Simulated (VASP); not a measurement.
# YTe (I4/mmm) in VASP: notebook

Runs on YTe. Level: PBEsol. Tasks: single point.

All numbers are computed with VASP 6.6.1; they aren't measurements. Logs are shortened: lines on timing, memory, paths and dates and some standing lists are left out, and cuts for length are marked.

### 1 The cell of the first run

It takes space group I4/mmm (No. 139, tetragonal). The conventional cell has a = 3.965 Å, b = 3.965 Å, c = 6.095 Å, α = 90.00°, β = 90.00°, γ = 90.00°. Within 3.7 Å of Y (site symmetry 4/mmm) lie 6 Te at 2.80 to 3.05 Å. Te (site symmetry 4/mmm) has 6 Y at 2.80 to 3.05 Å within 3.7 Å.

### 2 Single point, PBEsol (strain -0.080 along x and y, +0.000 along z)

The input, INCAR:

```
PREC = Accurate
ENCUT = 520
EDIFF = 1E-7
ISMEAR = 0
SIGMA = 0.15
LREAL = F
LASPH = T
NELM = 80
ALGO = Normal
ISIF = 2
LWAVE = F
LCHARG = F
GGA = PS
NBANDS = 16
```

The input, KPOINTS:

```
Automatic mesh
0
Gamma
  14 14 14
```

The input, POSCAR:

```
YTe
1.0
    0.0000000000      2.8037000000      3.0475000000
    2.8037000000      0.0000000000      3.0475000000
    2.8037000000      2.8037000000      0.0000000000
Y Te
1 1
Direct
    0.0000000000      0.0000000000      0.0000000000
    0.5000000000      0.5000000000      0.5000000000
```

Potentials or basis: VASP PAW PBE potentials, release 64 (Y_sv, Te).

The run is started by

```
$ cat potpaw_PBE.64/Y_sv/POTCAR potpaw_PBE.64/Te/POTCAR > POTCAR
$ mpirun -np 1 vasp_std > vasp.out
```

OUTCAR:

```text
PREC = Accurate
   ENCUT = 520
   EDIFF = 1E-7
   ISMEAR = 0
   LREAL = F
   LASPH = T
   NELM = 80
   ISIF = 2
   GGA = PS

 ion  position               nearest neighbor table
   1  0.000  0.000  0.000-   2 2.80   2 2.80   2 2.80   2 2.80   2 3.05   2 3.05
   2  0.500  0.500  0.500-   1 2.80   1 2.80   1 2.80   1 2.80   1 3.05   1 3.05

  LATTYP: Found a body centered tetragonal cell.
 ALAT       =     3.9650305648
 C/A-ratio  =     1.5371886548

  Lattice vectors:

 A1 = (  -2.8037000000,   0.0000000000,   3.0475000000)
 A2 = (   2.8037000000,   0.0000000000,   3.0475000000)
 A3 = (   0.0000000000,   2.8037000000,  -3.0475000000)

Analysis of symmetry for initial positions (statically):
=====================================================================
 Subroutine PRICEL returns:
 Original cell was already a primitive cell.

 Routine SETGRP: Setting up the symmetry group for a
 body centered tetragonal supercell.

 Subroutine GETGRP returns: Found 16 space group operations
 (whereof 16 operations were pure point group operations)
 out of a pool of 16 trial point group operations.

The static configuration has the point symmetry D_4h.

Analysis of symmetry for dynamics (positions and initial velocities):
=====================================================================
 Subroutine PRICEL returns:
 Original cell was already a primitive cell.

 Routine SETGRP: Setting up the symmetry group for a
 body centered tetragonal supercell.

 Subroutine GETGRP returns: Found 16 space group operations
 (whereof 16 operations were pure point group operations)
 out of a pool of 16 trial point group operations.

The dynamic configuration has the point symmetry D_4h.

 Subroutine INISYM returns: Found 16 space group operations
 (whereof 16 operations are pure point group operations),
 and found     1 'primitive' translations

----------------------------------------------------------------------------------------

                                     Primitive cell

  volume of cell :      47.9112

  direct lattice vectors                    reciprocal lattice vectors
     0.000000000  2.803700000  3.047500000    -0.178335771  0.178335771  0.164068909
     2.803700000  0.000000000  3.047500000     0.178335771 -0.178335771  0.164068909
     2.803700000  2.803700000  0.000000000     0.178335771  0.178335771 -0.164068909

  length of vectors
     4.141013154  4.141013154  3.965030565     0.300875225  0.300875225  0.300875225

  position of ions in fractional coordinates (direct lattice)
     0.000000000  0.000000000  0.000000000
     0.500000000  0.500000000  0.500000000

  ion indices of the primitive-cell ions
   primitive index   ion index
                 1           1
                 2           2

----------------------------------------------------------------------------------------

 KPOINTS: Automatic mesh

Automatic generation of k-mesh.
 Grid dimensions read from file:
 generate k-points for:   14   14   14

 Generating k-lattice:

  Cartesian coordinates                     Fractional coordinates (reciprocal lattice)
    -0.012738269  0.012738269  0.011719208     0.071428571 -0.000000000  0.000000000
     0.012738269 -0.012738269  0.011719208    -0.000000000  0.071428571  0.000000000
     0.012738269  0.012738269 -0.011719208     0.000000000  0.000000000  0.071428571

  Length of vectors
     0.021491088  0.021491088  0.021491088

  Shift w.r.t. Gamma in fractional coordinates (k-lattice)
     0.000000000  0.000000000  0.000000000

 Subroutine IBZKPT returns following result:
 ===========================================

 Found    244 irreducible k-points:

 Following reciprocal coordinates:
            Coordinates               Weight
  0.000000  0.000000  0.000000      1.000000
  0.071429  0.000000  0.000000      8.000000
  0.142857  0.000000  0.000000      8.000000
  0.214286  0.000000  0.000000      8.000000
  0.285714  0.000000  0.000000      8.000000
  0.357143  0.000000  0.000000      8.000000
[... 16 lines left out ...]
  0.214286  0.142857  0.000000      8.000000
  0.285714  0.142857  0.000000      8.000000
 [... further k-points ...]
   k-points           NKPTS =    244   k-points in BZ     NKDIM =    244   number of bands    NBANDS=     16
   number of dos      NEDOS =    301   number of ions     NIONS =      2
   total plane-waves  NPLWV =  30720
   dimension x,y,z NGX =    32 NGY =   32 NGZ =   30
   dimension x,y,z NGXF=    64 NGYF=   64 NGZF=   60
   ions per type =               1   1
   NGX,Y,Z   is equivalent  to a cutoff of  12.85, 12.85, 12.58 a.u.
   NGXF,Y,Z  is equivalent  to a cutoff of  25.69, 25.69, 25.16 a.u.
 SYSTEM =  unknown system
   PREC   = accura    normal or accurate (medium, high low for compatibility)
   ISTART =      0    job   : 0-new  1-cont  2-samecut
   ICHARG =      2    charge: 1-file 2-atom 10-const
   ISPIN  =      1    spin polarized calculation?
   LNONCOLLINEAR =      F non collinear calculations
   LSORBIT =      F    spin-orbit coupling
   LASPH  =      T    aspherical Exc in radial PAW
   ENCUT  =  520.0 eV  38.22 Ry    6.18 a.u.   7.70  7.70  7.37*2*pi/ulx,y,z
   NELM   =     80;   NELMIN=  2; NELMDL= -5     # of ELM steps
   EDIFF  = 0.1E-06   stopping-criterion for ELM
   LREAL  =      F    real-space projection
   EDIFFG = 0.1E-05   stopping-criterion for IOM
   NSW    =      0    number of steps for IOM
   IBRION =     -1    ionic relax: 0-MD 1-quasi-New 2-CG
   NFREE  =      0    steps in history (QN), initial steepest desc. (CG)
   ISIF   =      2    stress and relaxation
   ISYM   =      2    0-nonsym 1-usesym 2-fastsym
   POTIM  = 0.5000    time-step for ionic-motion
   TEBEG  =    0.0;   TEEND  =   0.0 temperature during run
   PSTRESS=    0.0 pullay stress
   NELECT =      17.0000    total number of electrons
   NUPDOWN=      -1.0000    fix difference up-down
   EMIN   =  10.00;   EMAX   =-10.00  energy-range for DOS
   EFERMI =   0.00;   METHOD = LEGACY
   ISMEAR =     0;   SIGMA  =   0.15  broadening in eV -4-tet -1-fermi 0-gaus
   EFERMI_NEDOS =   21; number of points for ismear=-14 and -15
   IALGO  =     38    algorithm
   IMIX   =      4    mixing-type and parameters
     AMIX     =   0.40;   BMIX     =  1.00
     AMIX_MAG =   1.60;   BMIX_MAG =  1.00
[... 38 lines left out ...]
      3     -14.8692      2.00000
      4     -14.8055      2.00000
      5      -5.5074      2.00000
      6       6.2513      2.00000
[... 8 lines left out ...]
     15      13.5763      0.00000
     16      19.1500      0.00000

 k-point     2 :       0.0714    0.0000    0.0000
  band No.  band energies     occupation
      1     -34.7498      2.00000
      2     -14.8837      2.00000
      3     -14.8682      2.00000
      4     -14.8096      2.00000
      5      -5.4372      2.00000
      6       5.8550      2.00000
[... 8 lines left out ...]
     15      13.8108      0.00000
     16      18.4231      0.00000

 k-point     3 :       0.1429    0.0000    0.0000
  band No.  band energies     occupation
      1     -34.7473      2.00000
      2     -14.9272      2.00000
      3     -14.8655      2.00000
      4     -14.8175      2.00000
      5      -5.2347      2.00000
      6       4.9385      2.00000
[... 8 lines left out ...]
     15      14.4344      0.00000
     16      17.3232      0.00000

 k-point     4 :       0.2143    0.0000    0.0000
  band No.  band energies     occupation
      1     -34.7437      2.00000
      2     -14.9918      2.00000
      3     -14.8615      2.00000
      4     -14.8256      2.00000
      5      -4.9232      2.00000
      6       3.9106      2.00000
[... 8 lines left out ...]
     15      15.0985      0.00000
     16      16.6332      0.00000

 k-point     5 :       0.2857    0.0000    0.0000
  band No.  band energies     occupation
      1     -34.7396      2.00000
      2     -15.0628      2.00000
      3     -14.8570      2.00000
      4     -14.8332      2.00000
      5      -4.5425      2.00000
      6       2.9503      2.00000
[... 8 lines left out ...]
     15      15.5710      0.00000
     16      16.4006      0.00000

 k-point     6 :       0.3571    0.0000    0.0000
  band No.  band energies     occupation
      1     -34.7360      2.00000
      2     -15.1254      2.00000
      3     -14.8530      2.00000
      4     -14.8395      2.00000
      5      -4.1534      2.00000
      6       2.1470      2.00000
[... 8 lines left out ...]
     15      14.8429      0.00000
     16      15.7721      0.00000

 k-point     7 :       0.4286    0.0000    0.0000
  band No.  band energies     occupation
      1     -34.7335      2.00000
      2     -15.1680      2.00000
      3     -14.8502      2.00000
      4     -14.8437      2.00000
      5      -3.8451      2.00000
      6       1.5925      2.00000
[... 8 lines left out ...]
     15      14.2876      0.00000
     16      15.5982      0.00000

 k-point     8 :       0.5000    0.0000    0.0000
  band No.  band energies     occupation
      1     -34.7325      2.00000
      2     -15.1830      2.00000
      3     -14.8492      2.00000
      4     -14.8452      2.00000
      5      -3.7241      2.00000
      6       1.3900      2.00000
[... 8 lines left out ...]
     15      14.4399      0.00000
     16      15.8627      0.00000

 k-point     9 :       0.0714    0.0714    0.0000
  band No.  band energies     occupation
      1     -34.7498      2.00000
      2     -14.8725      2.00000
      3     -14.8725      2.00000
      4     -14.8174      2.00000
      5      -5.4416      2.00000
      6       5.4706      2.00000
[... 8 lines left out ...]
     15      13.8253      0.00000
     16      18.3580      0.00000
[... 172 lines left out ...]
 k-point    19 :      -0.2143    0.0714    0.0000
  band No.  band energies     occupation
      1     -34.7413      2.00000
      2     -15.0394      2.00000
      3     -14.8514      2.00000
      4     -14.8319      2.00000
      5      -4.6985      2.00000
      6       3.4076      2.00000
[... 8 lines left out ...]
     15      15.3548      0.00000
     16      16.7872      0.00000

 k-point    20 :      -0.1429    0.0714    0.0000
  band No.  band energies     occupation
      1     -34.7451      2.00000
      2     -14.9740      2.00000
      3     -14.8566      2.00000
      4     -14.8212      2.00000
      5      -5.0419      2.00000
      6       4.3627      2.00000
[... 8 lines left out ...]
     15      14.8861      0.00000
     16      17.2278      0.00000

 k-point    21 :      -0.0714    0.0714    0.0000
  band No.  band energies     occupation
      1     -34.7481      2.00000
      2     -14.9191      2.00000
      3     -14.8626      2.00000
      4     -14.8122      2.00000
      5      -5.2987      2.00000
      6       5.3009      2.00000
[... 8 lines left out ...]
     15      14.2259      0.00000
     16      17.8826      0.00000

 k-point    22 :       0.1429    0.1429    0.0000
  band No.  band energies     occupation
      1     -34.7471      2.00000
      2     -14.8816      2.00000
      3     -14.8816      2.00000
      4     -14.8497      2.00000
      5      -5.2634      2.00000
      6       4.3500      2.00000
[... 8 lines left out ...]
     15      14.5130      0.00000
     16      16.7950      0.00000

 k-point    23 :       0.2143    0.1429    0.0000
  band No.  band energies     occupation
      1     -34.7447      2.00000
      2     -14.9148      2.00000
      3     -14.8856      2.00000
      4     -14.8564      2.00000
      5      -5.0972      2.00000
      6       3.8220      2.00000
[... 8 lines left out ...]
     15      15.0825      0.00000
     16      15.7984      0.00000

 k-point    24 :       0.2857    0.1429    0.0000
  band No.  band energies     occupation
      1     -34.7414      2.00000
      2     -14.9743      2.00000
      3     -14.8856      2.00000
      4     -14.8583      2.00000
      5      -4.8335      2.00000
      6       3.2892      2.00000
[... 8 lines left out ...]
     15      14.9789      0.00000
     16      15.9000      0.00000

 [... further k-points ...]

------------------------ aborting loop because EDIFF is reached ----------------------------------------

  FORCE on cell =-STRESS in cart. coord.  units (eV):
  Direction    XX          YY          ZZ          XY          YZ          ZX
  --------------------------------------------------------------------------------------
  -------------------------------------------------------------------------------------
  Total        7.5568591      7.5568591      0.5299386      0.0000000      0.0000000     -0.0000000
  in kB      252.7057427    252.7057427     17.7214543      0.0000000      0.0000000     -0.0000000
  external PRESSURE =     174.3776465 kB  Pullay stress =       0.0000000 kB

 VOLUME and BASIS-vectors are now :
 -----------------------------------------------------------------------------
  energy-cutoff  :      520.00
  volume of cell :       47.91
      direct lattice vectors                 reciprocal lattice vectors
     0.000000000  2.803700000  3.047500000    -0.178335771  0.178335771  0.164068909
     2.803700000  0.000000000  3.047500000     0.178335771 -0.178335771  0.164068909
     2.803700000  2.803700000  0.000000000     0.178335771  0.178335771 -0.164068909

 POSITION                                       TOTAL-FORCE (eV/Angst)
 -----------------------------------------------------------------------------------
      0.00000      0.00000      0.00000        -0.000000      0.000000     -0.000000
      2.80370      2.80370      3.04750         0.000000     -0.000000      0.000000
 -----------------------------------------------------------------------------------
    total drift:                                0.000000     -0.000000     -0.000000

  FREE ENERGIE OF THE ION-ELECTRON SYSTEM (eV)
  ---------------------------------------------------
  free  energy   TOTEN  =       -12.5423154990 eV

  energy  without entropy=      -12.5303204207  energy(sigma->0) =      -12.53631796
```

It took 68 s on 1 thread of Intel Xeon 6975P-C (Granite Rapids), shared host; peak memory 0.36 GiB.

Results:

```
Free energy            : -12.5423 eV
Pressure               : 17.4 GPa
Band gap on the k mesh : zero (an odd number of electrons rules out a gap without spin polarisation)
```

Caveat: the cell differs from its parent crystal (strain -0.080 along x and y, +0.000 along z); the stress differs along the axes, from 2 to 25 GPa; the PAW data sets were made with another functional, which shifts forces and pressure a little; spin-orbit coupling is left out, which moves the levels of the heavy elements.

### 3 Single point, PBEsol (strain -0.040 along x and y, +0.040 along z)

The input, INCAR:

```
SYSTEM = YTe
ALGO = Normal
EDIFF = 1E-6
ENCUT = 520
GGA = PS
ISIF = 2
ISMEAR = 0
LASPH = .True.
LCHARG = .True.
LELF = .True.
LREAL = .False.
LVHAR = .True.
LWAVE = .False.
NBANDS = 16
NELM = 80
PREC = Accurate
SIGMA = 0.15
```

The input, KPOINTS:

```
k-points
0
Gamma
  14 14 14
  0 0 0
```

The input, POSCAR:

```
YTe
1.0
    0.0000000000      2.9256000000      3.1694000000
    2.9256000000      0.0000000000      3.1694000000
    2.9256000000      2.9256000000      0.0000000000
Y Te
1 1
Direct
    0.0000000000      0.0000000000      0.0000000000
    0.5000000000      0.5000000000      0.5000000000
```

Potentials or basis: VASP PAW PBE potentials, release 64 (Y_sv, Te).

The run is started by

```
$ cat potpaw_PBE.64/Y_sv/POTCAR potpaw_PBE.64/Te/POTCAR > POTCAR
$ mpirun -np 1 vasp_std > vasp.out
```

Run time: 58 s. Hardware: 1 thread of Intel Xeon 6975P-C (Granite Rapids), shared host; peak memory 0.37 GiB.

It converged, with:

```yaml
Free_energy: -12.9527 eV
Pressure: 4.0 GPa
Band_gap_on_the_k_mesh: zero (an odd number of electrons rules out a gap without spin polarisation)
```

Stress tensor (GPa, compression positive):
```
 8.50  0.00  0.00
 0.00  8.50  0.00
 0.00  0.00 -4.95
```

Levels at points of the mesh, in eV from the Fermi level:
```
           k point  band 6  band 7  band 8  band 9  band 10  band 11  band 12  band 13
(0.00, 0.00, 0.00)   -2.24   -2.06   -2.06   -0.73    -0.09    -0.09    -0.07     0.52
(0.50, 0.00, 0.00)   -6.53   -4.30   -4.26    1.57     1.79     1.97     2.10     4.37
(0.50, 0.50, 0.00)   -5.42   -3.04   -3.04   -2.08     1.22     1.83     2.70     2.70
(0.50, 0.00, 0.50)   -5.06   -3.47   -3.38   -2.05     1.19     1.84     2.40     2.89
```

Caveat: the cell differs from its parent crystal (strain -0.040 along x and y, +0.040 along z); the stress differs along the axes, from -5 to 8 GPa; the PAW data sets were made with another functional, which shifts forces and pressure a little; spin-orbit coupling is left out, which moves the levels of the heavy elements.

### 4 Single point, PBEsol (strain -0.040 along x and y, +0.080 along z)

The input, INCAR:

```
SYSTEM = YTe
  PREC = Accurate
  ENCUT = 520
  EDIFF = 1E-6
  ISMEAR = 0
  SIGMA = 0.15
  LREAL = .FALSE.
  LASPH = .TRUE.
  NELM = 100
  ALGO = Normal
  ISIF = 2
  LWAVE = .FALSE.
  LCHARG = .FALSE.
  GGA = PS
  NBANDS = 16
```

The input, KPOINTS:

```
Automatic mesh
0
G
  14 14 14
  0 0 0
```

The input, POSCAR:

```
YTe
1.0
    0.0000000000      2.9256000000      3.2913000000
    2.9256000000      0.0000000000      3.2913000000
    2.9256000000      2.9256000000      0.0000000000
Y Te
1 1
Direct
    0.0000000000      0.0000000000      0.0000000000
    0.5000000000      0.5000000000      0.5000000000
```

The run is started by

```
$ cat potpaw_PBE.64/Y_sv/POTCAR potpaw_PBE.64/Te/POTCAR > POTCAR
$ mpirun -np 1 vasp_std > vasp.out
```

Run time: 87 s. Hardware: 1 thread of Intel Xeon 6975P-C (Granite Rapids), shared host; peak memory 0.4 GiB.

It converged, with:

* Free energy: -12.8676 eV
* Pressure: 2.4 GPa
* Band gap on the k mesh: zero (an odd number of electrons rules out a gap without spin polarisation)

Stress tensor (GPa, compression positive):
```
 7.50  0.00  0.00
 0.00  7.50  0.00
 0.00  0.00 -7.73
```

Levels at points of the mesh, in eV from the Fermi level:
| k point | band 6 | band 7 | band 8 | band 9 | band 10 | band 11 | band 12 | band 13 |
| --- | --- | --- | --- | --- | --- | --- | --- | --- |
| (0.00, 0.00, 0.00) | -2.30 | -2.08 | -2.08 | -0.85 | -0.34 | 0.06 | 0.06 | 0.58 |
| (0.50, 0.00, 0.00) | -6.40 | -4.24 | -4.20 | 1.46 | 1.72 | 1.95 | 2.06 | 4.18 |
| (0.50, 0.50, 0.00) | -5.39 | -2.93 | -2.93 | -1.99 | 1.12 | 1.81 | 2.56 | 2.56 |
| (0.50, 0.00, 0.50) | -4.94 | -3.55 | -3.34 | -1.91 | 1.03 | 1.84 | 2.12 | 2.86 |

Caveat: the cell differs from its parent crystal (strain -0.040 along x and y, +0.080 along z); the stress differs along the axes, from -8 to 7 GPa; the PAW data sets were made with another functional, which shifts forces and pressure a little; spin-orbit coupling is left out, which moves the levels of the heavy elements.

### 5 The runs side by side

| cell | gap on the mesh (eV) | pressure (GPa) |
| --- | --- | --- |
| a = 4.141, b = 4.141, c = 3.965 Å, angles 61.4, 61.4, 57.2°, 2 atoms | none | 17.4 |
| a = 4.313, b = 4.313, c = 4.137 Å, angles 61.3, 61.3, 57.3°, 2 atoms | none | 4.0 |
| a = 4.404, b = 4.404, c = 4.137 Å, angles 62.0, 62.0, 56.0°, 2 atoms | none | 2.4 |

Alike in all rows: task single point; level PBEsol; potentials or basis VASP PAW PBE potentials, release 64 (Y_sv, Te); no spin polarisation; k mesh 14 × 14 × 14; cutoff (eV) 520; smearing gaussian 0.15 eV.

Caveats: the PAW data sets were made with another functional, which shifts forces and pressure a little; spin-orbit coupling is left out, which moves the levels of the heavy elements; the stress differs along the axes, from 2 to 25 GPa (at least some runs); the stress differs along the axes, from -5 to 8 GPa (at least some runs); the stress differs along the axes, from -8 to 7 GPa (at least some runs).

Total energies depend on the potentials used, so only differences within one code and one set of settings carry meaning.
